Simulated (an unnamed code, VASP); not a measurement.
## SiO2 (Cristobalite): VASP beside the unnamed code

One calculation is typed for both programs; each brings its own data sets. How far apart do they land? The cell is taken from a series of runs on this material, whose earlier steps may have relaxed, scaled, displaced or heated it; both programs get it as it stands.

Program: the unnamed code. Level of theory: plane waves, with VASP 6.6.1 beside it; LDA. Results are calculated unless marked as measured.

## Step 1: The starting structure

The structure is tetragonal, space group P4_12_12 (No. 92). The conventional cell has a = 4.746 Å, b = 4.746 Å, c = 6.769 Å, α = 90.00°, β = 90.00°, γ = 90.00°. Nearest to O lie 2 Si at 1.61 Å. Si has 4 O at 1.61 Å nearest. Farther neighbours and most contacts between anions are not listed.

## Step 2: VASP: zone-centre phonons, LDA

Second derivatives magnify differences that forces hide, and they need a tight electronic threshold.

Lines of VASP's logs that name or quote its potential files are left out.

Contents of INCAR:

```
SYSTEM = SiO2
PREC = Accurate
ENCUT = 600
EDIFF = 1E-08
NELM = 120
ISMEAR = 0
SIGMA = 0.01
LREAL = .FALSE.
ALGO = Normal
GGA = PW92
NBANDS = 44
LORBIT = 11
LWAVE = .FALSE.
LCHARG = .FALSE.
ISIF = 2
IBRION = 8
LEPSILON = .TRUE.
LASPH = .TRUE.
GGA_COMPAT = .FALSE.
EFERMI = MIDGAP
KPAR = 2
```

Contents of POSCAR:

```
SiO2
1.0
    4.7456391189      0.0000000000      0.0000000000
    0.0000000000      4.7456391189      0.0000000000
    0.0000000000      0.0000000000      6.7693831882
O Si
8 4
Direct
    0.2314154313      0.1452311329      0.1948412054
    0.3547688671      0.7314154313      0.4448412054
    0.7685845687      0.8547688671      0.6948412054
    0.6452311329      0.2685845687      0.9448412054
    0.7314154313      0.3547688671      0.5551587946
    0.8547688671      0.7685845687      0.3051587946
    0.2685845687      0.6452311329      0.0551587946
    0.1452311329      0.2314154313      0.8051587946
    0.3194961758      0.3194961758      0.0000000000
    0.1805038242      0.8194961758      0.2500000000
    0.6805038242      0.6805038242      0.5000000000
    0.8194961758      0.1805038242      0.7500000000
```

Contents of KPOINTS:

```
Automatic mesh
0
Gamma
4 4 4
0 0 0
```

PAW data sets: O and Si (LDA family, release 64).

Started as:

```sh
mpirun -np 2 vasp_std
```

Numbers of over 12 decimals in the logs are rounded to 6 here.

Log:

```text
[banner, memory and clock lines left out]
running    2 mpi-ranks, on    1 nodes
 distrk:  each k-point on    1 cores,    2 groups
 distr:  one band on    1 cores,    1 groups

 POSCAR found type information on POSCAR O Si
 POSCAR found :  2 types and      12 ions
|                                                                             |
|               ----> ADVICE to this user running VASP <----                  |
|                                                                             |
|     You enforced a specific xc type in the INCAR file but a different       |
|     [... a line on the potential file left out ...]
|     I HOPE YOU KNOW WHAT YOU ARE DOING!                                     |
|                                                                             |

 LDA part: xc-table for (Slater(with rela. corr.)+PW92), standard interpolation
 POSCAR, INCAR and KPOINTS ok, starting setup
 FFT: planning ... GRIDC
 FFT: planning ... GRID_SOFT
 FFT: planning ... GRID
 WAVECAR not read
 entering main loop
       N       E                     dE             d eps       ncg     rms          rms(c)
DAV:   1     0.403032733669E+03    0.40303E+03   -0.36226E+04  1584   0.151E+03
DAV:   2    -0.882665932554E+02   -0.49130E+03   -0.47474E+03  2000   0.323E+02
DAV:   3    -0.116607190619E+03   -0.28341E+02   -0.28210E+02  1952   0.824E+01
DAV:   4    -0.116956912573E+03   -0.34972E+00   -0.34909E+00  1976   0.101E+01
DAV:   5    -0.116962822781E+03   -0.59102E-02   -0.59066E-02  1940   0.128E+00    0.300E+01
DAV:   6    -0.104124833413E+03    0.12838E+02   -0.48684E+01  1844   0.323E+01    0.151E+01
DAV:   7    -0.103918613135E+03    0.20622E+00   -0.14531E+00  1840   0.516E+00    0.522E+00
DAV:   8    -0.103803636185E+03    0.11498E+00   -0.76441E-02  1960   0.169E+00    0.202E+00
DAV:   9    -0.103783994106E+03    0.19642E-01   -0.26370E-02  1976   0.101E+00    0.291E-01
DAV:  10    -0.103784524015E+03   -0.52991E-03   -0.28499E-03  1908   0.267E-01    0.109E-01
DAV:  11    -0.103784459341E+03    0.64674E-04   -0.51704E-04  1928   0.121E-01    0.219E-02
DAV:  12    -0.103784461697E+03   -0.23564E-05   -0.25275E-05  1836   0.220E-02    0.803E-03
DAV:  13    -0.103784461536E+03    0.16123E-06   -0.54026E-06  1944   0.112E-02    0.297E-03
DAV:  14    -0.103784461619E+03   -0.83301E-07   -0.17148E-07  1888   0.224E-03    0.958E-04
DAV:  15    -0.103784461628E+03   -0.90586E-08   -0.51144E-08  1816   0.108E-03
   1 F= -.10378446E+03 E0= -.10378446E+03  d E =0.000000E+00
 Linear response reoptimize wavefunctions to high precision
DAV:   1    -0.103784461626E+03    0.20846E-08   -0.56514E-09  1188   0.393E-04
DAV:   2    -0.103784461626E+03    0.12369E-09   -0.60693E-10  1016   0.128E-04
DAV:   3    -0.103784461626E+03   -0.94587E-10   -0.83688E-11   984   0.480E-05
 Linear response G [H, r] |phi>, progress :
  Direction:   1
       N       E                     dE             d eps       ncg     rms
RMM:   1    -0.247475760808E+03   -0.24748E+03    0.20418E+02  3686   0.968E+01
RMM:   2    -0.227576145150E+03    0.19900E+02   -0.15362E+01  2725   0.190E+01
RMM:   3    -0.227704658022E+03   -0.12851E+00   -0.28684E-01  2842   0.231E+00
RMM:   4    -0.227709732472E+03   -0.50744E-02   -0.70735E-03  2977   0.363E-01
RMM:   5    -0.227709852744E+03   -0.12027E-03   -0.37398E-04  2998   0.677E-02
RMM:   6    -0.227709858973E+03   -0.62285E-05   -0.82200E-05  3005   0.176E-02
RMM:   7    -0.227709859544E+03   -0.57164E-06   -0.76482E-05  3021   0.999E-03
RMM:   8    -0.227709859750E+03   -0.20556E-06   -0.77946E-05  2996   0.887E-03
RMM:   9    -0.227709859768E+03   -0.17862E-07   -0.77614E-05  2850   0.872E-03
RMM:  10    -0.227709859785E+03   -0.17267E-07   -0.69454E-05  2752   0.870E-03
RMM:  11    -0.227709859744E+03    0.40611E-07   -0.46321E-05  2723   0.875E-03
 Linear response G [H, r] |phi>, progress :
  Direction:   2
       N       E                     dE             d eps       ncg     rms
RMM:   1    -0.243119672059E+03   -0.24312E+03    0.24321E+02  3601   0.966E+01
RMM:   2    -0.231324547794E+03    0.11795E+02   -0.13277E+01  2742   0.181E+01
RMM:   3    -0.231436339969E+03   -0.11179E+00   -0.22601E-01  2822   0.214E+00
RMM:   4    -0.231440947487E+03   -0.46075E-02   -0.58661E-03  2958   0.346E-01
RMM:   5    -0.231441063746E+03   -0.11626E-03   -0.47301E-05  2990   0.620E-02
RMM:   6    -0.231441067001E+03   -0.32549E-05    0.20690E-04  3007   0.159E-02
RMM:   7    -0.231441065862E+03    0.11389E-05    0.22776E-04  3015   0.907E-03
RMM:   8    -0.231441065190E+03    0.67208E-06    0.23458E-04  2996   0.812E-03
RMM:   9    -0.231441065135E+03    0.54629E-07    0.23185E-04  2819   0.798E-03
RMM:  10    -0.231441065194E+03   -0.58623E-07    0.20345E-04  2731   0.797E-03
RMM:  11    -0.231441066211E+03   -0.10173E-05    0.24376E-06  2702   0.802E-03
 Linear response G [H, r] |phi>, progress :
[...]
RMM:   8    -0.653743084861E+00   -0.23387E-03   -0.95726E-07  2904   0.627E-03    0.204E-03
RMM:   9    -0.653762994633E+00   -0.19910E-04    0.80573E-06  2998   0.207E-03    0.650E-04
RMM:  10    -0.653754950955E+00    0.80437E-05    0.11503E-05  3002   0.952E-04    0.524E-04
RMM:  11    -0.653758770974E+00   -0.38200E-05    0.15693E-05  3004   0.803E-04    0.448E-05
RMM:  12    -0.653758861689E+00   -0.90715E-07    0.14422E-05  2734   0.484E-04    0.332E-05
[...]
RMM:  10    -0.370097711986E+00   -0.38099E-06   -0.75575E-08  6021   0.223E-04    0.312E-05
RMM:  11    -0.370097645527E+00    0.66460E-07    0.12181E-08  6029   0.181E-04    0.161E-05
RMM:  12    -0.370097737205E+00   -0.91679E-07    0.11524E-08  6083   0.172E-04    0.555E-06
RMM:  13    -0.370097743093E+00   -0.58881E-08    0.51509E-09  6312   0.169E-04    0.263E-06
 first order change of Fermi-energy  -0.13404E+00
 force on displaced ion       1 direction 2 :  -8.533 -41.500  19.613
 Born effective charge ion    1 direction 2 :  -0.188  -2.201   0.654
 Linear response progress:
  Degree of freedom:   3/  5
       N       E                     dE             d eps       ncg     rms          rms(c)
RMM:   1    -0.378345040357E+00   -0.37835E+00    0.35324E-01  6269   0.270E+00
RMM:   2    -0.368622047896E+00    0.97230E-02   -0.10048E-02  5228   0.448E-01    0.314E-01
RMM:   3    -0.369071106075E+00   -0.44906E-03   -0.24994E-03  5716   0.199E-01    0.168E-01
RMM:   4    -0.370652572433E+00   -0.15815E-02   -0.11415E-03  5381   0.139E-01    0.475E-02
RMM:   5    -0.370897013816E+00   -0.24444E-03   -0.70095E-05  5951   0.364E-02    0.208E-02
RMM:   6    -0.370718868325E+00    0.17815E-03   -0.38280E-05  5929   0.176E-02    0.369E-03
RMM:   7    -0.370765129256E+00   -0.46261E-04    0.86617E-06  6011   0.465E-03    0.151E-03
RMM:   8    -0.370756069124E+00    0.90601E-05    0.26680E-06  6012   0.141E-03    0.541E-04
RMM:   9    -0.370753589587E+00    0.24795E-05    0.53470E-07  6008   0.488E-04    0.269E-04
RMM:  10    -0.370754513991E+00   -0.92440E-06    0.15460E-06  5989   0.338E-04    0.616E-05
RMM:  11    -0.370754630933E+00   -0.11694E-06    0.12114E-06  6022   0.203E-04    0.278E-05
RMM:  12    -0.370754715964E+00   -0.85031E-07    0.13006E-06  6081   0.180E-04    0.821E-06
RMM:  13    -0.370754712993E+00    0.29705E-08    0.13082E-06  6316   0.171E-04    0.261E-06
RMM:  14    -0.370754722323E+00   -0.93297E-08    0.11459E-06  6215   0.169E-04    0.101E-06
RMM:  15    -0.370754727952E+00   -0.56293E-08    0.11067E-06  6263   0.167E-04    0.517E-07
RMM:  16    -0.370754730742E+00   -0.27895E-08    0.95698E-07  6130   0.166E-04    0.231E-07
RMM:  17    -0.370754732005E+00   -0.12631E-08    0.95053E-07  6180   0.166E-04    0.150E-07
RMM:  18    -0.370754734327E+00   -0.23227E-08    0.91974E-07  6308   0.165E-04    0.140E-07
RMM:  19    -0.370754734399E+00   -0.71539E-10    0.92494E-07  6398   0.165E-04    0.878E-08
 first order change of Fermi-energy  -0.55315E-01
 force on displaced ion       1 direction 3 :   7.673  19.627 -27.105
 Born effective charge ion    1 direction 3 :   0.098   0.676  -1.627
 Linear response progress:
  Degree of freedom:   4/  5
       N       E                     dE             d eps       ncg     rms          rms(c)
RMM:   1    -0.473708149936E-01   -0.47371E-01   -0.19948E-02  9314   0.133E+00
RMM:   2    -0.256453107791E-01    0.21726E-01   -0.48298E-03  5601   0.388E-01    0.276E-01
RMM:   3    -0.250242101950E-01    0.62110E-03   -0.11538E-03  5828   0.124E-01    0.151E-01
RMM:   4    -0.246913768186E-01    0.33283E-03   -0.61202E-04  5949   0.720E-02    0.362E-02
RMM:   5    -0.246416638149E-01    0.49713E-04   -0.15454E-04  5964   0.201E-02    0.949E-03
RMM:   6    -0.246128101794E-01    0.28854E-04   -0.47538E-05  5907   0.104E-02    0.213E-03
RMM:   7    -0.246097583125E-01    0.30519E-05   -0.13028E-06  6007   0.229E-03    0.110E-03
RMM:   8    -0.246114595938E-01   -0.17013E-05   -0.23427E-06  5946   0.111E-03    0.235E-04
RMM:   9    -0.246113978734E-01    0.61720E-07   -0.69356E-07  5988   0.236E-04    0.136E-04
RMM:  10    -0.246113681584E-01    0.29715E-07    0.56164E-07  6002   0.159E-04    0.350E-05
RMM:  11    -0.246114095235E-01   -0.41365E-07    0.26566E-07  6049   0.868E-05    0.138E-05
RMM:  12    -0.246113650024E-01    0.44521E-07    0.57423E-07  6109   0.705E-05    0.546E-06
RMM:  13    -0.246113620843E-01    0.29181E-08    0.48775E-07  6182   0.646E-05    0.231E-06
RMM:  14    -0.246113567547E-01    0.53296E-08    0.63199E-07  6116   0.634E-05    0.736E-07
RMM:  15    -0.246113607662E-01   -0.40116E-08    0.48042E-07  6000   0.624E-05    0.244E-07
RMM:  16    -0.246113540382E-01    0.67280E-08    0.60428E-07  5931   0.618E-05    0.116E-07
RMM:  17    -0.246113641763E-01   -0.10138E-07    0.49784E-07  5977   0.615E-05    0.626E-08
 first order change of Fermi-energy   0.64244E-01
 force on displaced ion       9 direction 1 : -45.163   0.727   2.566
 Born effective charge ion    9 direction 1 :   3.278   0.014  -0.395
 Linear response progress:
  Degree of freedom:   5/  5
       N       E                     dE             d eps       ncg     rms          rms(c)
RMM:   1    -0.559278216637E-01   -0.55928E-01   -0.58779E-02  9371   0.140E+00
RMM:   2    -0.281962174821E-01    0.27732E-01   -0.46345E-03  5557   0.420E-01    0.300E-01
RMM:   3    -0.273334263914E-01    0.86279E-03   -0.98753E-04  5886   0.133E-01    0.169E-01
RMM:   4    -0.268652989890E-01    0.46813E-03   -0.11374E-03  6036   0.970E-02    0.356E-02
RMM:   5    -0.267941142299E-01    0.71185E-04   -0.23272E-04  6018   0.240E-02    0.132E-02
RMM:   6    -0.267584859044E-01    0.35628E-04   -0.59059E-05  5930   0.151E-02    0.344E-03
RMM:   7    -0.267561511566E-01    0.23347E-05    0.19558E-06  6038   0.364E-03    0.200E-03
RMM:   8    -0.267599988949E-01   -0.38477E-05   -0.38679E-06  6019   0.187E-03    0.380E-04
RMM:   9    -0.267596247619E-01    0.37413E-06    0.92744E-07  5977   0.399E-04    0.206E-04
RMM:  10    -0.267598436635E-01   -0.21890E-06    0.14433E-06  5976   0.187E-04    0.653E-05
RMM:  11    -0.267598467847E-01   -0.31212E-08    0.22263E-06  6076   0.996E-05    0.197E-05
RMM:  12    -0.267597840460E-01    0.62739E-07    0.22729E-06  6115   0.753E-05    0.815E-06
RMM:  13    -0.267597806255E-01    0.34205E-08    0.20800E-06  6101   0.668E-05    0.300E-06
RMM:  14    -0.267597896733E-01   -0.90479E-08    0.19287E-06  6148   0.647E-05    0.157E-06
RMM:  15    -0.267597888440E-01    0.82929E-09    0.17763E-06  6145   0.635E-05    0.625E-07
RMM:  16    -0.267598130411E-01   -0.24197E-07    0.16585E-06  5937   0.625E-05    0.210E-07
RMM:  17    -0.267597978477E-01    0.15193E-07    0.18456E-06  5980   0.622E-05    0.913E-08
 first order change of Fermi-energy   0.91059E-06
 force on displaced ion       9 direction 3 :   2.587  -2.586 -51.894
 Born effective charge ion    9 direction 3 :   0.160  -0.160   3.253
 Born effective charges drift removed
 Linear response finished
```

[end of part 1 of 3]

[Lines on the potential files, build, host, timing and source positions are cut from VASP's logs without a mark.]

[Logs are printed without paths, hosts, clocks, repeated set-up lines and the standing remarks that a program may print on its own settings, such as how far it seeks lower states.]

[Hosts, paths, dates, database ids (printed as entryN), source tags and the programs' standing remarks are cut or masked in the printed files.]

[VASP runs that did not converge can be left out without a line of their own.]
